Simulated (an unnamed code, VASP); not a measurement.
# Sn4Pt: VASP beside the unnamed code, part 2 of 2

Wanted: the spread between two codes on one cell, functional and k mesh. The cell is taken from a series of runs on this material, whose earlier steps may have relaxed, scaled, displaced or heated it; both programs get it as it stands.

VASP 6.6.1 and the unnamed code.

So far: The structure; VASP: relaxation of cell and atoms, PBEsol.

## Step 3: unnamed code: relaxation of cell and atoms, PBEsol

Level of this step: the unnamed code beside VASP: Kohn-Sham DFT, plane waves, PBEsol (unnamed code).

The unnamed code runs on its default PAW (the set named soft_2) files.

The same cell, functional, mesh and smearing now go to the unnamed code, which takes its cutoff from its data sets.

The input, input.yaml:

```yaml
crystal:
  lattice:
    - [3.213, -5.6905, 0.0]
    - [3.213, 5.6905, 0.0]
    - [0.0, 0.0, 6.397]
  atoms:
    - { symbol: Sn, position: [0.202, 0.452, 0.173] }
    - { symbol: Sn, position: [0.548, 0.798, 0.827] }
    - { symbol: Sn, position: [0.702, 0.952, 0.327] }
    - { symbol: Sn, position: [0.048, 0.298, 0.673] }
    - { symbol: Sn, position: [0.298, 0.048, 0.327] }
    - { symbol: Sn, position: [0.952, 0.702, 0.673] }
    - { symbol: Sn, position: [0.798, 0.548, 0.173] }
    - { symbol: Sn, position: [0.452, 0.202, 0.827] }
    - { symbol: Pt, position: [0.0, 0.0, 0.0] }
    - { symbol: Pt, position: [0.5, 0.5, 0.5] }
kpoints:
  mp_grid: { grid: [6, 6, 6] }
hamiltonian:
  xc: pbesol
scf:
  occupations: { method: methfessel_paxton, width: 0.25 }
output:
  forces: true
  stress: true
  eigenvalues: true
relax:
  adjacent_minimum: "off"
  f_tol: 0.005
  max_steps: 60
  cell: { stress_tol: 0.03 }
```

On the command line:

```sh
> dft run input.yaml --threads 4 --pin off --max-ram 16384MiB --backend cpu --events-out ev --progress --plain --runs-dir out
```

Numbers of over 12 decimals in the logs are rounded to 6 here.

What it wrote:

```text
Engine: dft, x86_64-unknown-linux-gnu
Pseudopotentials: kind: paw
Pseudopotential: Sn, paw, valence charge 14, recommended cutoff 420 eV (normal), Sn.paw
Pseudopotential: Pt, paw, valence charge 18, recommended cutoff 420 eV (normal), Pt.paw
Functional definition: PBEsol
  exchange = pbesol_x
  correlation = pbesol_c
Crystal: 10 atoms, lattice volume = 233.920 Å³
Basis set: ecut = 420 eV, 4565 PW (Γ), exchange–correlation on 90×90×90 points (8 copies of the dense FFT grid, shifted against one another)
Bands: 89, of which v1, the nominal top of the filled ones, is band 74 counted from 1 (73 counted from 0)
Symmetry: 8 space group operations
Space group: Ccce (ITA 68), of the structure as read, at distance tolerance 6.2e-5 Å
k-points: 52 of 216
Non-local potential: Sn, projectors of the file, l = 0: 2, l = 1: 2, l = 2: 2, l = 3: 2
Non-local potential: Pt, projectors of the file, l = 0: 3, l = 1: 2, l = 2: 2, l = 3: 1
PAW form: soft (Blöchl's): semilocal exchange-correlation on the pseudo side does not see the compensation charge
PAW frozen core: Sn, regenerated for the run's functional, and the local potential with it (the file was generated under x = pbe(κ = 0.804, μ = 0.219515), c = pbe(β = 0.066725))
PAW frozen core: Pt, regenerated for the run's functional, and the local potential with it (the file was generated under x = pbe(κ = 0.804, μ = 0.219515), c = pbe(β = 0.066725))
PAW one-centre angular grid: Sn, 590 points (default); XC on 64 Gauss nodes
PAW one-centre angular grid: Pt, 590 points (default); XC on 64 Gauss nodes
Initial density: superposition of atomic densities (neutral atoms: chi_scale 0, normalization atom), corrected by the library's trained network
Initial wavefunctions: pseudopotential atomic-orbital guess
Functional: x = pbesol(κ = 0.804, μ = 0.123457), c = pbesol(β = 0.046)
SCF iter   1: F=—  HF=-72368.922266 eV  |F-HF|=—  |Δ(HF+E_count)|=         —  Δρ=4.31e-3  dr2=3.69e-2  ethr=1.77e-3  ⟨swp⟩=6.4  Hψ=17678  notcnv=0
preconditioner: auto → Kerker (q_TF=auto, 2.528 Å⁻¹)  [metal: Δε(μ)=0.017 eV  Ē_g=17.841 eV  σ=0.250 eV  W_gap=0.06  n_scr=70 (ndim 8)  ℏωp=27.9 eV  f_vac=0.000  D(μ)=3.47/eV (n_scr^D=20)]
SCF iter   2: F=—  HF=-72368.912749 eV  |F-HF|=—  |Δ(HF+E_count)|=   9.52e-3  S|Δr|=    0.00e0  Δρ=1.98e-3  dr2=8.77e-3  ethr=2.49e-5  ⟨swp⟩=3.0  Hψ=9829  notcnv=0
SCF iter   3: F=—  HF=-72368.911128 eV  |F-HF|=—  |Δ(HF+E_count)|=   1.62e-3  S|Δr|=    0.00e0  Δρ=6.82e-4  dr2=1.55e-3  ethr=5.93e-6  ⟨swp⟩=2.8  Hψ=7826  notcnv=0
SCF iter   4: F=—  HF=-72368.910848 eV  |F-HF|=—  |Δ(HF+E_count)|=   2.80e-4  S|Δr|=    0.00e0  Δρ=1.81e-4  dr2=1.89e-4  ethr=1.05e-6  ⟨swp⟩=2.0  Hψ=5423  notcnv=0
SCF iter   5: F=—  HF=-72368.910812 eV  |F-HF|=—  |Δ(HF+E_count)|=   3.61e-5  S|Δr|=    0.00e0  Δρ=6.91e-5  dr2=1.05e-5  ethr=1.28e-7  ⟨swp⟩=2.1  Hψ=5661  notcnv=0
SCF iter   6: F=—  HF=-72368.910697 eV  |F-HF|=—  |Δ(HF+E_count)|=   1.15e-4  S|Δr|=    0.00e0  Δρ=1.57e-5  dr2=8.56e-7  ethr=7.09e-9  ⟨swp⟩=2.3  Hψ=6838  notcnv=0
SCF iter   7: F=-72368.910697 eV  HF=-72368.910697 eV  |F-HF|=2.69e-8  |Δ(HF+E_count)|=   3.62e-8  S|Δr|=    0.00e0  Δρ=3.86e-6  dr2=4.78e-8  ethr=6.76e-11  ⟨swp⟩=9.2  Hψ=23685  notcnv=0
SCF 1 converged in 7 iterations: F = -72368.910697 eV  dr2 = 4.78e-8
  greatest PAW one-centre occupation: 1.000 electrons in one spin orbital (limit 2), on the Pt atom at site 9 (counted from 0), in its partial waves of l = 0
relax step   1: F+E_penalty+E_count = -72368.91069738 eV  Δ(F+E_penalty+E_count) = +0.000e0 eV  max|allowed force component| = 2.583e-1 eV/Å  Δτ_max = 0.0000 Å  P = +1.401 GPa  Ω = 233.920 Å³  (7 SCF iters, dr2 threshold 1.00e-7 eV, accepted)
Crystal: 10 atoms, lattice volume = 235.590 Å³
Basis set: ecut = 420 eV, 4597 PW (Γ), exchange–correlation on 90×90×90 points (8 copies of the dense FFT grid, shifted against one another)
Initial density: handed on by an earlier stage of this run
Initial wavefunctions: those handed on with the density
iter 1 solved again at ethr=3.15e-5 eV; its pass at ethr=3.10e-3 eV (dr2=4.66e-2 eV) is discarded
SCF iter   1: F=—  HF=-72368.847142 eV  |F-HF|=—  |Δ(HF+E_count)|=         —  Δρ=6.22e-3  dr2=4.69e-2  ethr=3.15e-5  ⟨swp⟩=1.6  Hψ=23977  notcnv=0
preconditioner: auto → Kerker (q_TF=auto, 2.525 Å⁻¹)  [metal: Δε(μ)=0.041 eV  Ē_g=17.807 eV  σ=0.250 eV  W_gap=0.14  n_scr=70 (ndim 8)  ℏωp=27.8 eV  f_vac=0.000  D(μ)=3.12/eV (n_scr^D=20)]
SCF iter   2: F=—  HF=-72368.836926 eV  |F-HF|=—  |Δ(HF+E_count)|=   1.02e-2  S|Δr|=    0.00e0  Δρ=3.29e-3  dr2=1.46e-2  ethr=3.15e-5  ⟨swp⟩=2.0  Hψ=7755  notcnv=0
SCF iter   3: F=—  HF=-72368.834429 eV  |F-HF|=—  |Δ(HF+E_count)|=   2.50e-3  S|Δr|=    0.00e0  Δρ=5.62e-4  dr2=8.59e-4  ethr=9.86e-6  ⟨swp⟩=2.0  Hψ=8065  notcnv=0
[...]
Initial wavefunctions: pseudopotential atomic-orbital guess (no wavefunctions were taken with the density)
iter 1 solved again at ethr=3.76e-8 eV; its pass at ethr=3.10e-3 eV (dr2=5.56e-5 eV) is discarded
SCF iter   1: F=—  HF=-72369.021833 eV  |F-HF|=—  |Δ(HF+E_count)|=         —  Δρ=1.93e-5  dr2=5.18e-8  ethr=3.76e-8  ⟨swp⟩=4.0  Hψ=31502  notcnv=0
SCF iter   2: F=—  HF=-72369.021710 eV  |F-HF|=—  |Δ(HF+E_count)|=   1.22e-4  S|Δr|=    0.00e0  Δρ=9.84e-6  dr2=2.29e-8  ethr=3.50e-11  ⟨swp⟩=2.7  Hψ=8789  notcnv=0
SCF iter   3: F=—  HF=-72369.021711 eV  |F-HF|=—  |Δ(HF+E_count)|=   2.26e-7  S|Δr|=    0.00e0  Δρ=9.30e-7  dr2=4.62e-9  ethr=1.55e-11  ⟨swp⟩=2.0  Hψ=4963  notcnv=0
SCF iter   4: F=—  HF=-72369.021711 eV  |F-HF|=—  |Δ(HF+E_count)|=   1.08e-9  S|Δr|=    0.00e0  Δρ=5.80e-7  dr2=1.46e-9  ethr=3.12e-12  ⟨swp⟩=2.0  Hψ=5572  notcnv=0
SCF iter   5: F=—  HF=-72369.021711 eV  |F-HF|=—  |Δ(HF+E_count)|=    0.00e0  S|Δr|=    0.00e0  Δρ=3.27e-7  dr2=9.26e-11  ethr=1.00e-12  ⟨swp⟩=2.0  Hψ=5444  notcnv=0
SCF iter   6: F=-72369.021711 eV  HF=-72369.021711 eV  |F-HF|=1.46e-11  |Δ(HF+E_count)|=  1.89e-10  S|Δr|=    0.00e0  Δρ=4.69e-8  dr2=5.72e-12  ethr=1.00e-12  ⟨swp⟩=6.4  Hψ=16812  notcnv=0
SCF 6 converged in 6 iterations: F = -72369.021711 eV  dr2 = 5.72e-12
relax step   6: F+E_penalty+E_count = -72369.02171068 eV  Δ(F+E_penalty+E_count) = -2.663e-4 eV  max|allowed force component| = 1.943e-3 eV/Å  Δτ_max = 0.0000 Å  P = -0.016 GPa  Ω = 234.740 Å³  stress off target by 2.65e-2 GPa  SCF on the basis re-selected at this cell (its energy is not comparable with the rows above)  (6 SCF iters)
basis re-selected at this cell: Δ(F+E_penalty+E_count) = -2.663e-4 eV, ΔP = -0.003 GPa vs the last step (what re-selecting the basis moved, of the pressure what is left beyond the Pulay correction that the steps carried, after the strain that the cell walked since its last selection, with what the two solves' SCF thresholds leave and, on support functions, any second-order correction that the steps lacked; it is no m [...]
SCF converged after 6 iterations
Stability not checked: this state was not tested for a lower state beside it, because cold or Methfessel-Paxton smearing, or corrected tetrahedra, fill the levels in a way that the test cannot read (fill_not_monotonic; see scf.lower_state_search)
Free energy (F): -72369.021711 eV
Harris-Foulkes:  -72369.021711 eV  (|F-HF|=1.46e-11)
Internal energy: -72369.022367 eV  (E = F + TS)
E sigma→0 (E₀):  -72369.021875 eV
Entropy (-TS):   0.000656 eV (0.066 meV/atom)
Fermi energy:    13.103923 eV
--- Per-component energies (eV) ---
  E_band       = -1047.760302
  E_kinetic    = 2779.947877
  E_local      = -11172.494530  (includes V_loc(G=0)·N_el)
  E_nonlocal   = 161.234028
  E_hartree    = 5997.822155
  E_xc         = -3559.058658
  E_vxc        = -1386.238892  (∫ρ·V_xc dr)
  E_paw        = -51157.154962  (= ΣΔE_a)
  E_vpaw       = -3425.853392  (= ΣTr[D̂ρ^β])
  E_aug_tail   = 0.000358  (compensation charges beyond the density's cutoff)
  E_ewald      = -15422.171314
  E_core_change = 2.852680  (= ΣΔE_core)
  E_smearing   = 0.000656  (= −TS)
  E_closure    = 0.000000  (closes the sum)
  Σ components = -72369.021711   (vs F -72369.021711, Δ=0.00e0)
--- Forces (eV/Å), atoms counted from 1 ---
  atom   1  Sn    -0.00025714    -0.00194269    -0.00000899
  atom   2  Sn     0.00025714    -0.00194269     0.00000899
  atom   3  Sn    -0.00025714    -0.00194269     0.00000899
  atom   4  Sn     0.00025714    -0.00194269    -0.00000899
  atom   5  Sn     0.00025714     0.00194269     0.00000899
  atom   6  Sn    -0.00025714     0.00194269    -0.00000899
  atom   7  Sn     0.00025714     0.00194269    -0.00000899
  atom   8  Sn    -0.00025714     0.00194269     0.00000899
  atom   9  Pt    -0.00000000    -0.00000000    -0.00000000
  atom  10  Pt     0.00000000     0.00000000     0.00000000
  max |Σ_I F_I| component: 1.04e-17 eV/Å
--- Stress (GPa, compression-positive) ---
       -0.017300       0.000000      -0.000000
        0.000000      -0.026487      -0.000000
       -0.000000      -0.000000      -0.005152
  P = ⅓ Tr σ = -0.0163 GPa (-0.163 kbar)
--- Band table (eV; the first three rows and the last of 52) ---
  k-point 0: bands = [... 70 lower, 10.8653, 10.9644, 12.2309, 12.5135, 12.8067, 13.1300, 13.3257, 13.3730, ... 11 higher]
  k-point 1: bands = [... 70 lower, 10.6921, 10.7293, 11.7850, 12.9686, 13.1050, 13.6321, 13.8024, 14.2602, ... 11 higher]
  k-point 2: bands = [... 70 lower, 10.6737, 10.7591, 10.9543, 13.2301, 14.3069, 14.5369, 14.8980, 15.4242, ... 11 higher]
  k-point 51: bands = [... 70 lower, 12.2540, 12.2540, 12.8050, 12.8050, 13.6046, 13.6046, 13.9765, 13.9765, ... 11 higher]
--- Relaxed structure (5 steps of the walk, 4 accepted, 1 SCFs on fresh bases) ---
  F+E_penalty+E_count = -72369.02171068 eV   max|allowed force component| = 1.943e-3 eV/Å   (the final SCF, on the basis selected at the relaxed cell)
  cell:  # Å, volume = 234.7404 Å³
    - [3.217582, -5.698384, -6.560626587880442e-19]
    - [3.217582, 5.698384, 6.56062658788045e-19]
    - [0, 7.375156538559215e-19, 6.401423]
  atoms:
    - { symbol: Sn, position: [0.208123, 0.460230, 0.166060] }
    - { symbol: Sn, position: [0.539770, 0.791877, 0.833940] }
    - { symbol: Sn, position: [0.708123, 0.960230, 0.333940] }
    - { symbol: Sn, position: [0.039770, 0.291877, 0.666060] }
    - { symbol: Sn, position: [0.291877, 0.039770, 0.333940] }
    - { symbol: Sn, position: [0.960230, 0.708123, 0.666060] }
    - { symbol: Sn, position: [0.791877, 0.539770, 0.166060] }
    - { symbol: Sn, position: [0.460230, 0.208123, 0.833940] }
    - { symbol: Pt, position: [-2.1667467533434902e-19, -1.747584152611024e-19, 0] }
    - { symbol: Pt, position: [0.500000, 0.500000, 0.500000] }
```

Wall time 70 s (4 threads of Intel Xeon 6975P-C (Granite Rapids), shared host); peak memory 1.3 GiB.

## Step 4: Side by side

Known differences besides the potentials themselves: the data sets hold 148 valence electrons in the unnamed code (on its default PAW (the set named soft_2) files) and 132 in VASP; the cutoff is 420 eV in the unnamed code and 500 eV in VASP; the unnamed code makes its cores anew for this functional, VASP keeps those of its PBE data sets; the unnamed code adds a Pulay correction to the stress that steers its cell, VASP none. Total energies have different zeros and are not compared.

Both answers:

| quantity | unnamed code | VASP | difference |
| --- | --- | --- | --- |
| volume (Å³) | 234.74 | 234.49 | +0.11 % |
| edge a after relaxation, in the typed setting (Å) | 6.544 | 6.541 | +0.04 % |
| edge c after relaxation, in the typed setting (Å) | 6.401 | 6.401 | +0.01 % |

## Step 5: What came out

- difference in volume (relaxation of cell and atoms, PBEsol): 0.11 %

In words: The difference in volume is 0.11 % (relaxation of cell and atoms, PBEsol), within the 1.2 % picked in this series as the mark of a large difference, as far as the stopping tolerances let one tell. The data sets hold unlike numbers of valence electrons (148 in the unnamed code and 132 in VASP), so part of the differences may come from the potentials. How closely two codes agree says nothing of how well the functional describes the real material.

[Lines on the potential files, build, host, timing and source positions are cut from VASP's logs without a mark.]

[Logs are printed without paths, hosts, clocks, repeated set-up lines and the standing remarks that a program may print on its own settings, such as how far it seeks lower states.]

[Hosts, paths, dates, database ids (printed as entryN), source tags and the programs' standing remarks are cut or masked in the printed files.]

[VASP runs that did not converge can be left out without a line of their own.]
